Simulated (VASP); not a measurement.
# LiBH4 (P1) in VASP: notebook, part 2 of 2

VASP 6.6.1. Earlier steps stand in the parts before.

## (3) Relaxation of cell and atoms, PBE

This run uses another cell than the first one, of 10.27 Å³/atom.

Input file INCAR:

```
SYSTEM = LiBH4
PREC = Accurate
ENCUT = 600
EDIFF = 1E-6
ISMEAR = 0
SIGMA = 0.02
LREAL = .False.
LASPH = .True.
NELM = 100
ALGO = Normal
ISIF = 3
LWAVE = .False.
LCHARG = .False.
GGA = PE
IBRION = 2
NSW = 100
EDIFFG = -0.01
```

Input file KPOINTS:

```
regular mesh
0
Gamma
  6 6 4
  0 0 0
```

Input file POSCAR:

```
LiBH4
1.0
    4.2105904817      0.0186376076     -0.0278835618
    2.0467914734      4.3231222565     -0.2137632135
    0.0553118021      1.9434760676      6.6962694713
Li B H
2 2 8
Direct
    0.7857627268      0.4259944684      0.9160146364
    0.2887438321      0.4239551932      0.4163042934
    0.2944177044      0.4169401625      0.7661145512
    0.7910972894      0.4124955876      0.2665833900
    0.0816777806      0.6247521106      0.8401470305
    0.7800091885      0.2020266138      0.3978326053
    0.4327173678      0.5473872366      0.6477345848
    0.5227019087      0.5401282167      0.1505715733
    0.1477623090      0.2939323548      0.6853618814
    0.0560833816      0.2858748123      0.1843140831
    0.5168158245      0.2028566478      0.8933999164
    0.8022106864      0.6236565961      0.3356214540
```

Potentials or basis: VASP PAW PBE potentials, release 64 (Li_sv, B, H).

Command:

```bash
$ cat potpaw_PBE.64/Li_sv/POTCAR potpaw_PBE.64/B/POTCAR potpaw_PBE.64/H/POTCAR > POTCAR
$ mpirun -np 1 vasp_std > vasp.out
```

Wall time 7.3 min (1 thread of Intel Xeon 6975P-C (Granite Rapids), shared host); peak memory 0.38 GiB.

The run converged. Its results:

- Free energy: -48.1433 eV
- Relaxed volume: 10.23 Å³/atom
- Relaxed cell: a = 4.205 Å, b = 4.782 Å, c = 6.960 Å, α = 77.79°, β = 89.85°, γ = 64.41°
- Space group after relaxing (to 0.1 Å): Cc (No. 9)
- Energy gained by relaxing: 0.0 meV/atom
- Ionic steps: 10
- Pressure after relaxing: 0.0 GPa
- Largest force after relaxing: 0.008 eV/Å
- Band gap on the k mesh: 6.17 eV (least direct gap 6.34 eV)

Forces in eV/Å, atoms in the order of the input:
```
Li   0.001  0.000 -0.002
Li  -0.001  0.000 -0.001
B   -0.002  0.000  0.000
B    0.003  0.001 -0.002
H    0.002  0.006  0.002
H    0.004  0.004 -0.005
H    0.001 -0.003  0.003
H    0.001 -0.003  0.005
H   -0.001 -0.003 -0.003
H   -0.002  0.001  0.002
H    0.002 -0.001  0.000
H   -0.007 -0.002  0.001
```

Step by step:
```csv
step,energy change (eV),largest force (eV/Å),pressure (GPa),volume (Å³)
1,0.0000,0.0111,-0.06,123.28
2,0.0000,0.0132,-0.06,123.22
3,0.0000,0.0329,-0.06,123.15
4,-0.0001,0.0310,-0.06,123.12
5,-0.0001,0.0252,-0.05,123.04
6,-0.0001,0.0136,-0.05,122.87
7,-0.0001,0.0167,-0.02,122.52
8,-0.0002,0.0141,-0.02,122.71
9,-0.0002,0.0129,-0.03,122.76
10,-0.0002,0.0075,-0.02,122.74
```

Final structure:
```yaml
crystal:
  lattice:
    - [4.20453, 0.01917, -0.02830]
    - [2.04443, 4.31740, -0.21548]
    - [0.05477, 1.93792, 6.68500]
  atoms:
    - { symbol: Li, position: [0.78577, 0.42616, 0.91598] }
    - { symbol: Li, position: [0.28872, 0.42403, 0.41628] }
    - { symbol: B, position: [0.29453, 0.41687, 0.76609] }
    - { symbol: B, position: [0.79103, 0.41243, 0.26663] }
    - { symbol: H, position: [0.08145, 0.62500, 0.84021] }
    - { symbol: H, position: [0.78005, 0.20158, 0.39810] }
    - { symbol: H, position: [0.43296, 0.54759, 0.64752] }
    - { symbol: H, position: [0.52224, 0.54033, 0.15033] }
    - { symbol: H, position: [0.14755, 0.29372, 0.68527] }
    - { symbol: H, position: [0.05657, 0.28569, 0.18422] }
    - { symbol: H, position: [0.51708, 0.20248, 0.89364] }
    - { symbol: H, position: [0.80205, 0.62412, 0.33573] }
```

Levels at points of the mesh, in eV from the valence-band top:
```
           k point  band 6  band 7  band 8  band 9  band 10  band 11  band 12  band 13  band 14  band 15
(0.00, 0.00, 0.00)   -0.86   -0.68   -0.52   -0.26    -0.04     6.62     7.50     8.42     8.99     9.13
(0.50, 0.00, 0.00)   -1.59   -1.02   -0.79   -0.67    -0.53     6.74     7.09     8.39     8.59     9.31
(0.00, 0.50, 0.00)   -1.74   -0.97   -0.91   -0.40     0.00     6.34     8.18     8.44     8.48     8.71
(0.50, 0.50, 0.00)   -1.58   -1.03   -0.79   -0.67    -0.55     6.70     7.04     8.37     8.59     9.28
(0.00, 0.00, 0.50)   -1.00   -0.66   -0.65   -0.52    -0.52     7.33     7.34     9.00     9.06     9.36
(0.50, 0.00, 0.50)   -1.76   -0.87   -0.63   -0.56    -0.46     6.19     7.07     8.07     8.48     9.62
(0.00, 0.50, 0.50)   -1.40   -0.87   -0.86   -0.70    -0.70     7.38     7.39     8.67     8.69     9.74
(0.50, 0.50, 0.50)   -1.75   -0.89   -0.65   -0.56    -0.46     6.17     6.99     8.09     8.46     9.62
```

Caveat: the cutoff is under 1.25 times the usual one of these potentials, so pressure, stress and relaxed cells hold a basis-set (Pulay) error.

## (4) Single point, PBE

This run uses another cell than the first one, of 10.27 Å³/atom.

Input file INCAR:

```
SYSTEM = LiBH4
ALGO = Normal
EDIFF = 1E-6
ENCUT = 520
GGA = PE
ISIF = 2
ISMEAR = 0
LASPH = .True.
LCHARG = .False.
LREAL = .False.
LWAVE = .False.
NBANDS = 22
NELM = 100
PREC = Accurate
SIGMA = 0.02
```

Input file KPOINTS:

```
k-points
0
Gamma
  6 6 4
  0 0 0
```

POSCAR is that of step 3.

Potentials or basis: VASP PAW PBE potentials, release 64 (Li_sv, B, H).

Command:

```bash
$ cat potpaw_PBE.64/Li_sv/POTCAR potpaw_PBE.64/B/POTCAR potpaw_PBE.64/H/POTCAR > POTCAR
$ mpirun -np 1 vasp_std > vasp.out
```

OUTCAR:

```text
SYSTEM = LiBH4
   EDIFF = 1E-6
   ENCUT = 520
   GGA = PE
   ISIF = 2
   ISMEAR = 0
   LASPH = .True.
   LREAL = .False.
   NELM = 100
   PREC = Accurate

 ion  position               nearest neighbor table
   1  0.786  0.426  0.916-   3 2.34   3 2.37
   2  0.289  0.424  0.416-   4 2.34   4 2.37
   3  0.294  0.417  0.766-   9 1.23   7 1.23   5 1.23  11 1.23   1 2.34   1 2.37
   4  0.791  0.412  0.267-  10 1.23  12 1.23   8 1.23   6 1.23   2 2.34   2 2.37
   5  0.082  0.625  0.840-   3 1.23
   6  0.780  0.202  0.398-   4 1.23
[... 833 lines left out ...]

 VOLUME and BASIS-vectors are now :
 -----------------------------------------------------------------------------
  energy-cutoff  :      520.00
  volume of cell :      123.28
      direct lattice vectors                 reciprocal lattice vectors
     4.210590482  0.018637608 -0.027883562     0.238189745 -0.111271867  0.030327260
     2.046791473  4.323122256 -0.213763213    -0.001451916  0.228719950 -0.066370005
     0.055311802  1.943476068  6.696269471     0.000945483  0.006838025  0.147344454

 POSITION                                       TOTAL-FORCE (eV/Angst)
 -----------------------------------------------------------------------------------
      4.23111      3.63652      6.02091         0.000842      0.001924     -0.000120
      2.10656      2.64727      2.68901        -0.000012      0.000590      0.000195
      2.13544      3.29690      5.03277        -0.006410      0.002205      0.001305
      4.19002      2.31611      1.67488         0.001443     -0.001272     -0.002551
      1.66912      4.33521      5.49002        -0.001286      0.003791      0.001145
      3.71981      1.66110      2.59906        -0.005754     -0.008935      0.012451
      2.97821      3.63334      4.20833         0.010456      0.004084     -0.010802
      3.31474      2.63741      0.87823        -0.008793      0.002949     -0.009155
      1.26169      2.60544      4.52242        -0.005841     -0.004796     -0.002945
      0.83147      1.59513      1.17154         0.007326     -0.004667     -0.003385
      2.64072      2.62291      5.92467         0.004217     -0.007624      0.010316
      4.67284      3.36337      2.09173         0.003813      0.011750      0.003547
 -----------------------------------------------------------------------------------
    total drift:                               -0.000263      0.000110     -0.000009

  FREE ENERGIE OF THE ION-ELECTRON SYSTEM (eV)
  ---------------------------------------------------
  free  energy   TOTEN  =       -48.1364395613 eV

  energy  without entropy=      -48.1364395613  energy(sigma->0) =      -48.13643956
```

OSZICAR:

```text
N       E                     dE             d eps       ncg     rms          rms(c)
DAV:   1     0.574707326911E+02    0.57471E+02   -0.80242E+03  3344   0.813E+02
DAV:   2    -0.425487874221E+02   -0.10002E+03   -0.96471E+02  3776   0.188E+02
DAV:   3    -0.538317776040E+02   -0.11283E+02   -0.11210E+02  5724   0.457E+01
DAV:   4    -0.542709225626E+02   -0.43914E+00   -0.43748E+00  4792   0.101E+01
DAV:   5    -0.542953062357E+02   -0.24384E-01   -0.24383E-01  4794   0.222E+00    0.110E+01
DAV:   6    -0.491911294038E+02    0.51042E+01   -0.48826E+00  3644   0.934E+00    0.560E+00
DAV:   7    -0.481400153043E+02    0.10511E+01   -0.24919E+00  4280   0.625E+00    0.201E+00
DAV:   8    -0.481302024503E+02    0.98129E-02   -0.40956E-01  4808   0.279E+00    0.419E-01
DAV:   9    -0.481296258426E+02    0.57661E-03   -0.19567E-02  4466   0.655E-01    0.267E-01
DAV:  10    -0.481362106378E+02   -0.65848E-02   -0.10018E-02  3710   0.456E-01    0.905E-02
DAV:  11    -0.481363522519E+02   -0.14161E-03   -0.79647E-04  4914   0.159E-01    0.348E-02
DAV:  12    -0.481364156568E+02   -0.63405E-04   -0.43772E-05  4282   0.407E-02    0.192E-02
DAV:  13    -0.481364390948E+02   -0.23438E-04   -0.45335E-05  3968   0.389E-02    0.308E-03
DAV:  14    -0.481364395613E+02   -0.46653E-06   -0.25266E-06  4752   0.973E-03
   1 F= -.48136440E+02 E0= -.48136440E+02  d E =-.115856E-72
```

It took 1.8 min on 1 thread of Intel Xeon 6975P-C (Granite Rapids), shared host; peak memory 0.33 GiB.

What came out:

* Free energy: -48.1364 eV
* Largest force: 0.016 eV/Å
* Band gap on the k mesh: 6.18 eV (least direct gap 6.35 eV)

Forces on the atoms (eV/Å):
```
Li   0.001  0.002  0.000
Li   0.000  0.001  0.000
B   -0.006  0.002  0.001
B    0.001 -0.001 -0.003
H   -0.001  0.004  0.001
H   -0.006 -0.009  0.012
H    0.010  0.004 -0.011
H   -0.009  0.003 -0.009
H   -0.006 -0.005 -0.003
H    0.007 -0.005 -0.003
H    0.004 -0.008  0.010
H    0.004  0.012  0.004
```

Levels at points of the mesh, in eV from the valence-band top:
```csv
k point,band 7,band 8,band 9,band 10,band 11,band 12,band 13,band 14
"(0.00, 0.00, 0.00)",-0.67,-0.52,-0.26,-0.04,6.62,7.51,8.42,8.99
"(0.50, 0.00, 0.00)",-1.01,-0.79,-0.66,-0.53,6.74,7.10,8.39,8.60
"(0.00, 0.50, 0.00)",-0.96,-0.89,-0.40,0.00,6.35,8.18,8.43,8.48
"(0.50, 0.50, 0.00)",-1.02,-0.79,-0.67,-0.54,6.71,7.05,8.37,8.59
"(0.00, 0.00, 0.50)",-0.65,-0.64,-0.52,-0.51,7.33,7.34,9.00,9.06
"(0.50, 0.00, 0.50)",-0.86,-0.62,-0.55,-0.45,6.20,7.08,8.07,8.48
"(0.00, 0.50, 0.50)",-0.86,-0.86,-0.69,-0.69,7.38,7.39,8.66,8.69
"(0.50, 0.50, 0.50)",-0.88,-0.64,-0.55,-0.46,6.18,7.00,8.09,8.46
```

Caveat: the cutoff is under 1.25 times the usual one of these potentials, so pressure, stress and relaxed cells hold a basis-set (Pulay) error.

## (5) The runs side by side

```csv
task,cell,cutoff (eV),gap on the mesh (eV),pressure (GPa),relaxed volume (Å³/atom),largest force (eV/Å)
relaxation of cell and atoms,"relaxed from a = 4.196, b = 4.508, c = 7.048 Å, angles 74.0, 89.3, 63.4°, 12 atoms, atomic positions A",600,6.12,0.0,9.52,0.01
relaxation of cell and atoms,"relaxed from a = 4.211, b = 4.788, c = 6.973 Å, angles 77.7, 89.8, 64.4°, 12 atoms, atomic positions B",600,6.17,0.0,10.23,0.01
single point,"a = 4.211, b = 4.788, c = 6.973 Å, angles 77.7, 89.8, 64.4°, 12 atoms, atomic positions B",520,6.18,-,-,0.02
```

Alike in all rows: level PBE; potentials or basis VASP PAW PBE potentials, release 64 (Li_sv, B, H); no spin polarisation; k mesh 6 × 6 × 4; smearing gaussian 0.02 eV.

Caveats: the cutoff is under 1.25 times the usual one of these potentials, so pressure, stress and relaxed cells hold a basis-set (Pulay) error.

Absolute energies hang on the potentials; compare differences alone.
